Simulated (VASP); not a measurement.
# LiMg (P-6m2) in VASP: relaxation of cell and atoms with r2SCAN

Aim: the relaxation of cell and atoms of LiMg with r2SCAN.

Program: VASP 6.6.1. These are calculated values, not measurements. Logs are shortened: lines on timing, memory, paths and dates and some standing lists are left out, and cuts for length are marked.

## Step 1: The cell of the first run

Symmetry: P-6m2, No. 187, hexagonal system. The conventional cell has a = 3.136 Å, b = 3.136 Å, c = 15.198 Å, α = 90.00°, β = 90.00°, γ = 120.00°. Li (site symmetry 3m) has 3 Mg at 3.07 Å and 9 Li at 3.11 to 3.14 Å within 4.0 Å. Within 4.1 Å of Li (site symmetry -6m2) lie 12 Li at 3.11 to 3.14 Å. Mg (site symmetry -6m2) has 12 Mg at 3.14 to 3.16 Å within 4.1 Å. Within 4.0 Å of Mg (site symmetry 3m) lie 3 Li at 3.07 Å and 9 Mg at 3.14 to 3.16 Å.

## Step 2: Relaxation of cell and atoms, r2SCAN

POSCAR

```
LiMg
1.0
    3.1359323798      0.0000000000      0.0000000000
   -1.5679661899      2.7157971054      0.0000000000
    0.0000000000      0.0000000000     15.1983036700
Li Mg
3 3
Direct
    0.0000000000      0.0000000000      0.6659976400
    0.6666666700      0.3333333300      0.5000000000
    0.0000000000      0.0000000000      0.3340023600
    0.0000000000      0.0000000000      0.0000000000
    0.6666666700      0.3333333300      0.8292542100
    0.6666666700      0.3333333300      0.1707457900
```

INCAR.step1

```
PREC = Accurate
ENCUT = 600
ISMEAR = 0
SIGMA = 0.1
LREAL = F
LASPH = T
NELM = 60
GGA = PE
ALGO = Normal
EDIFF = 1E-4
LWAVE = T
LCHARG = F
```

INCAR.step2

```
PREC = Accurate
ENCUT = 600
EDIFF = 1E-6
ISMEAR = 0
SIGMA = 0.1
LREAL = F
LASPH = T
NELM = 60
ALGO = Normal
ISIF = 3
LWAVE = F
LCHARG = F
METAGGA = R2SCAN
LMIXTAU = T
IBRION = 2
NSW = 90
EDIFFG = -0.02
ISTART = 1
```

KPOINTS

```
regular mesh
0
Gamma
  12 12 2
```

Potentials or basis: VASP PAW PBE potentials, release 64 (Li_sv, Mg).

Command:

```bash
cat potpaw_PBE.64/Li_sv/POTCAR potpaw_PBE.64/Mg/POTCAR > POTCAR
cp INCAR.step1 INCAR
mpirun -np 1 vasp_std > vasp.out
cp INCAR.step2 INCAR
mpirun -np 1 vasp_std > vasp.out
```

OUTCAR:

```text
PREC = Accurate
   ENCUT = 600
   EDIFF = 1E-6
   ISMEAR = 0
   LREAL = F
   LASPH = T
   NELM = 60
   ISIF = 3
   METAGGA = R2SCAN
   IBRION = 2
   NSW = 90
   EDIFFG = -0.02
   ISTART = 1

 ion  position               nearest neighbor table
   1  0.000  0.000  0.666-   5 3.07   5 3.07   5 3.07
   2  0.667  0.333  0.500-
   3  0.000  0.000  0.334-   6 3.07   6 3.07   6 3.07
   4  0.000  0.000  0.000-   5 3.16   6 3.16   5 3.16   6 3.16   5 3.16   6 3.16
   5  0.667  0.333  0.829-   1 3.07   1 3.07   1 3.07   4 3.16   4 3.16   4 3.16
   6  0.667  0.333  0.171-   3 3.07   3 3.07   3 3.07   4 3.16   4 3.16   4 3.16

  LATTYP: Found a hexagonal cell.
 ALAT       =     3.1359323798
 C/A-ratio  =     4.8465023570

  Lattice vectors:

 A1 = (   3.1359323798,   0.0000000000,   0.0000000000)
 A2 = (  -1.5679661899,   2.7157971054,   0.0000000000)
 A3 = (   0.0000000000,   0.0000000000,  15.1983036700)

Analysis of symmetry for initial positions (statically):
=====================================================================
 Subroutine PRICEL returns:
 Original cell was already a primitive cell.

 Routine SETGRP: Setting up the symmetry group for a
 hexagonal supercell.

 Subroutine GETGRP returns: Found 12 space group operations
 (whereof 12 operations were pure point group operations)
 out of a pool of 24 trial point group operations.

The static configuration has the point symmetry D_3h.

Analysis of symmetry for dynamics (positions and initial velocities):
=====================================================================
 Subroutine PRICEL returns:
 Original cell was already a primitive cell.

 Routine SETGRP: Setting up the symmetry group for a
 hexagonal supercell.

 Subroutine GETGRP returns: Found 12 space group operations
 (whereof 12 operations were pure point group operations)
 out of a pool of 24 trial point group operations.

The dynamic configuration has the point symmetry D_3h.

 Subroutine INISYM returns: Found 12 space group operations
 (whereof 12 operations are pure point group operations),
 and found     1 'primitive' translations

----------------------------------------------------------------------------------------

                                     Primitive cell

  volume of cell :     129.4372

  direct lattice vectors                    reciprocal lattice vectors
     3.135932380  0.000000000  0.000000000     0.318884427  0.184108010  0.000000000
    -1.567966190  2.715797105  0.000000000     0.000000000  0.368216020  0.000000000
     0.000000000  0.000000000 15.198303670     0.000000000  0.000000000  0.065796817

  length of vectors
     3.135932380  3.135932380 15.198303670     0.368216020  0.368216020  0.065796817

  position of ions in fractional coordinates (direct lattice)
     0.000000000  0.000000000  0.665997640
     0.666666670  0.333333330  0.500000000
     0.000000000  0.000000000  0.334002360
     0.000000000  0.000000000  0.000000000
     0.666666670  0.333333330  0.829254210
     0.666666670  0.333333330  0.170745790

  ion indices of the primitive-cell ions
   primitive index   ion index
                 1           1
                 2           2
                 3           3
                 4           4
                 5           5
                 6           6

----------------------------------------------------------------------------------------

 KPOINTS: regular mesh

Automatic generation of k-mesh.
 Grid dimensions read from file:
 generate k-points for:   12   12    2

 Generating k-lattice:

  Cartesian coordinates                     Fractional coordinates (reciprocal lattice)
     0.026573702  0.015342334  0.000000000     0.083333333  0.000000000  0.000000000
     0.000000000  0.030684668  0.000000000     0.000000000  0.083333333  0.000000000
     0.000000000  0.000000000  0.032898408     0.000000000  0.000000000  0.500000000

  Length of vectors
     0.030684668  0.030684668  0.032898408

  Shift w.r.t. Gamma in fractional coordinates (k-lattice)
     0.000000000  0.000000000  0.000000000

 Subroutine IBZKPT returns following result:
 ===========================================

 Found     38 irreducible k-points:

 Following reciprocal coordinates:
            Coordinates               Weight
  0.000000  0.000000  0.000000      1.000000
  0.083333 -0.000000  0.000000      6.000000
  0.166667 -0.000000  0.000000      6.000000
  0.250000 -0.000000  0.000000      6.000000
  0.333333 -0.000000  0.000000      6.000000
  0.416667 -0.000000  0.000000      6.000000
[... 16 lines left out ...]
  0.250000 -0.000000  0.500000      6.000000
  0.333333 -0.000000  0.500000      6.000000
 [... further k-points ...]
   k-points           NKPTS =     38   k-points in BZ     NKDIM =     38   number of bands    NBANDS=     11
   number of dos      NEDOS =    301   number of ions     NIONS =      6
   total plane-waves  NPLWV =  98784
   dimension x,y,z NGX =    28 NGY =   28 NGZ =  126
   dimension x,y,z NGXF=    56 NGYF=   56 NGZF=  252
   ions per type =               3   3
   NGX,Y,Z   is equivalent  to a cutoff of  14.84, 14.84, 13.78 a.u.
   NGXF,Y,Z  is equivalent  to a cutoff of  29.69, 29.69, 27.56 a.u.
 SYSTEM =  unknown system
   PREC   = accura    normal or accurate (medium, high low for compatibility)
   ISTART =      1    job   : 0-new  1-cont  2-samecut
   ICHARG =      0    charge: 1-file 2-atom 10-const
   ISPIN  =      1    spin polarized calculation?
   LNONCOLLINEAR =      F non collinear calculations
   LSORBIT =      F    spin-orbit coupling
   LASPH  =      T    aspherical Exc in radial PAW
   ENCUT  =  600.0 eV  44.10 Ry    6.64 a.u.   6.26  6.26 30.35*2*pi/ulx,y,z
   NELM   =     60;   NELMIN=  2; NELMDL=  0     # of ELM steps
   EDIFF  = 0.1E-05   stopping-criterion for ELM
   LREAL  =      F    real-space projection
   EDIFFG = -.2E-01   stopping-criterion for IOM
   NSW    =     90    number of steps for IOM
   IBRION =      2    ionic relax: 0-MD 1-quasi-New 2-CG
   NFREE  =      1    steps in history (QN), initial steepest desc. (CG)
   ISIF   =      3    stress and relaxation
   ISYM   =      2    0-nonsym 1-usesym 2-fastsym
   POTIM  = 0.5000    time-step for ionic-motion
   TEBEG  =    0.0;   TEEND  =   0.0 temperature during run
   PSTRESS=    0.0 pullay stress
   NELECT =      15.0000    total number of electrons
   NUPDOWN=      -1.0000    fix difference up-down
   EMIN   =  10.00;   EMAX   =-10.00  energy-range for DOS
   EFERMI =   0.00;   METHOD = LEGACY
   ISMEAR =     0;   SIGMA  =   0.10  broadening in eV -4-tet -1-fermi 0-gaus
   EFERMI_NEDOS =   21; number of points for ismear=-14 and -15
   IALGO  =     38    algorithm
   IMIX   =      4    mixing-type and parameters
     AMIX     =   0.40;   BMIX     =  1.00
     AMIX_MAG =   1.60;   BMIX_MAG =  1.00
  volume/ion in A,a.u.               =      21.57       145.58
  Fermi-wavevector in a.u.,A,eV,Ry     =   0.798152  1.508288  8.667543  0.637046
  Thomas-Fermi vector in A             =   1.905007
   LORBIT       =      0    0 simple, 1 ext, 2 COOP (PROOUT), +10 PAW based schemes
   METAGGA = R2SCAN    functional components
   LHFCALC =     F    Hartree Fock is set to
   AEXX    =    0.0000 exact exchange contribution
   IVDW    =     0    specifies the selected vdW correction
   LEPSILON=     F    determine dielectric tensor
   LRPA    =     F    only Hartree local field effects (RPA)
 conjugate gradient relaxation of ions
 non-spin polarized calculation
 Gauss-broadening in eV      SIGMA  =   0.10
  energy-cutoff  :      600.00
  volume of cell :      129.44
 maximum number of plane-waves:      4345
 NGX is ok and might be reduce to    28
   NGX = 13   NGY = 13   NGZ = 61

 number of electron      14.9999990 magnetization

 Free energy of the ion-electron system (eV)
  ---------------------------------------------------
  ext. energy  EPLUGINS =         0.00000000
  ---------------------------------------------------
  free energy    TOTEN  =       -19.68722950 eV

  energy without entropy =      -19.66991096  energy(sigma->0) =      -19.67857023

 E-fermi :   1.5844     XC(G=0):  -8.2890

 val. band max:        1.5635927459   @ k =   0.3333   0.2500   0.5000
 cond. band min:       1.6154357257   @ k =   0.3333   0.3333   0.0000
 fundamental gap:      0.0518429798
 Fermi energy:         1.5844395071

 k-point     1 :       0.0000    0.0000    0.0000
  band No.  band energies     occupation
      1     -46.5305      2.00000
      2     -46.4528      2.00000
      3     -46.4524      2.00000
      4      -5.4345      2.00000
      5      -4.2732      2.00000
      6      -2.6355      2.00000
      7      -1.2953      2.00000
      8      -0.9903      2.00000
      9       0.9606      2.00000
     10       2.5217      0.00000
     11       6.0682      0.00000

 k-point     2 :       0.0833   -0.0000    0.0000
  band No.  band energies     occupation
      1     -46.5298      2.00000
      2     -46.4522      2.00000
      3     -46.4517      2.00000
      4      -5.2842      2.00000
      5      -4.1261      2.00000
      6      -2.5002      2.00000
      7      -1.1707      2.00000
      8      -0.8663      2.00000
      9       1.1016      2.00000
     10       2.6350      0.00000
     11       6.1794      0.00000
[... 295 lines left out ...]
 k-point    24 :       0.3333   -0.0000    0.5000
  band No.  band energies     occupation
      1     -46.5231      2.00000
      2     -46.4456      2.00000
      3     -46.4454      2.00000
      4      -3.0593      2.00000
      5      -1.9602      2.00000
      6      -0.3992      2.00000
      7       0.1702      2.00000
      8       1.8902      0.00002
      9       2.0709      0.00000
     10       3.9259      0.00000
     11       4.5877      0.00000

 [... further k-points ...]

------------------------ aborting loop because EDIFF is reached ----------------------------------------

  FORCE on cell =-STRESS in cart. coord.  units (eV):
  Direction    XX          YY          ZZ          XY          YZ          ZX
  --------------------------------------------------------------------------------------
  -------------------------------------------------------------------------------------
  Total       -0.0270690     -0.0270690      0.0479126      0.0000000      0.0000000     -0.0000000
  in kB       -0.3350604     -0.3350604      0.5930636      0.0000000      0.0000000     -0.0000000
  external PRESSURE =      -0.0256857 kB  Pullay stress =       0.0000000 kB

 VOLUME and BASIS-vectors are now :
 -----------------------------------------------------------------------------
  energy-cutoff  :      600.00
  volume of cell :      129.44
      direct lattice vectors                 reciprocal lattice vectors
     3.135932380  0.000000000  0.000000000     0.318884427  0.184108010  0.000000000
    -1.567966190  2.715797105  0.000000000     0.000000000  0.368216020  0.000000000
     0.000000000  0.000000000 15.198303670     0.000000000  0.000000000  0.065796817

 POSITION                                       TOTAL-FORCE (eV/Angst)
 -----------------------------------------------------------------------------------
      0.00000      0.00000     10.12203        -0.000000      0.000000      0.002047
      1.56797      0.90527      7.59915         0.000000      0.000000      0.000000
      0.00000      0.00000      5.07627        -0.000000      0.000000     -0.002047
      0.00000      0.00000      0.00000        -0.000000      0.000000      0.000000
      1.56797      0.90527     12.60326        -0.000000     -0.000000     -0.016091
      1.56797      0.90527      2.59505        -0.000000     -0.000000      0.016091
 -----------------------------------------------------------------------------------
    total drift:                               -0.000007      0.000004      0.000000

  FREE ENERGIE OF THE ION-ELECTRON SYSTEM (eV)
  ---------------------------------------------------
  free  energy   TOTEN  =       -19.6872294956 eV

  energy  without entropy=      -19.6699109616  energy(sigma->0) =      -19.67857023

 reached required accuracy - stopping structural energy minimisation
```

Run time: 8.5 min. Hardware: 1 thread of Intel Xeon Platinum 8488C (Sapphire Rapids), shared host; peak memory 0.37 GiB.

Results:

```
Free energy                  : -19.6872 eV
Pressure after relaxing      : 0.0 GPa
Largest force after relaxing : 0.016 eV/Å
Band gap on the k mesh       : zero (an odd number of electrons rules out a gap without spin polarisation)
```

Forces on the atoms (eV/Å):
```
Li   0.000  0.000  0.002
Li   0.000  0.000  0.000
Li   0.000  0.000 -0.002
Mg   0.000  0.000  0.000
Mg   0.000  0.000 -0.016
Mg   0.000  0.000  0.016
```

Final structure:
```
CELL_PARAMETERS angstrom
3.13593 0.00000 0.00000
-1.56797 2.71580 0.00000
0.00000 0.00000 15.19830
ATOMIC_POSITIONS crystal
Li 0.00000 0.00000 0.66600
Li 0.66667 0.33333 0.50000
Li 0.00000 0.00000 0.33400
Mg 0.00000 0.00000 0.00000
Mg 0.66667 0.33333 0.82925
Mg 0.66667 0.33333 0.17075
```

Caveat: the cutoff is under 1.25 times the usual one of these potentials, so pressure, stress and relaxed cells hold a basis-set (Pulay) error; the relaxation stopped at its first step, so nothing moved; the PAW data sets were made with another functional, which shifts forces and pressure a little.

The gap in the log of VASP goes by the Fermi energy; the results here count the filled bands.